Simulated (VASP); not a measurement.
**Zr2SiTe2As: equation of state with PBE**

Crystal: Zr2SiTe2As.

```
Te Zr As Si
1.0
     3.75252    0.00000    0.00000
     0.00000    3.75252    0.00000
     0.00000    0.00000   10.27706
Te Zr As Si
2 2 1 1
Direct
  0.00000 0.50000 0.66048
  0.50000 0.00000 0.33952
  0.00000 0.50000 0.20382
  0.50000 0.00000 0.79618
  0.00000 0.00000 0.00000
  0.50000 0.50000 0.00000
```

The cell comes from a database or a generator and needn't be the stable form of this composition.

* Program: VASP 6.6.1
* Task: equation of state
* Functional: PBE
* Potentials or basis: VASP PAW PBE potentials, release 64 (Te, Zr_sv, As, Si)
* Cutoff: 520 eV
* k mesh: 7 × 7 × 3
* Occupations: fermi-dirac, width 0.05 eV
* Spin: no spin polarisation
* Further INCAR settings: ALGO = Normal; EDIFF = 1e-07; NBANDS = 32

| Quantity | Value |
| --- | --- |
| Equilibrium volume | 23.99 Å³/atom |
| Bulk modulus at fixed shape and positions | 85 GPa |
| Pressure derivative of the bulk modulus | 4.3 |

Energy against volume, from the lowest point:
| volume (Å³/atom) | energy (meV/atom) |
| --- | --- |
| 22.672 | 21.01 |
| 23.155 | 8.00 |
| 23.637 | 1.20 |
| 24.119 | 0.00 |
| 24.602 | 3.81 |
| 25.084 | 12.13 |
| 25.566 | 24.50 |

All runs of the series together: 9.8 min on 1 thread of Intel(R) Xeon(R) Platinum 8259CL CPU @ 2.50GHz (Skylake/Cascade Lake) (shared host).

Caveat: the cell was scaled at fixed shape and fractional positions, which overstates the stiffness of a crystal with free parameters, most of all of layers and chains; this functional lacks dispersion, which binds the layers, so the pressure and a relaxed spacing across them are unreliable. The run has no spin-orbit coupling, so splittings on Te are missing.
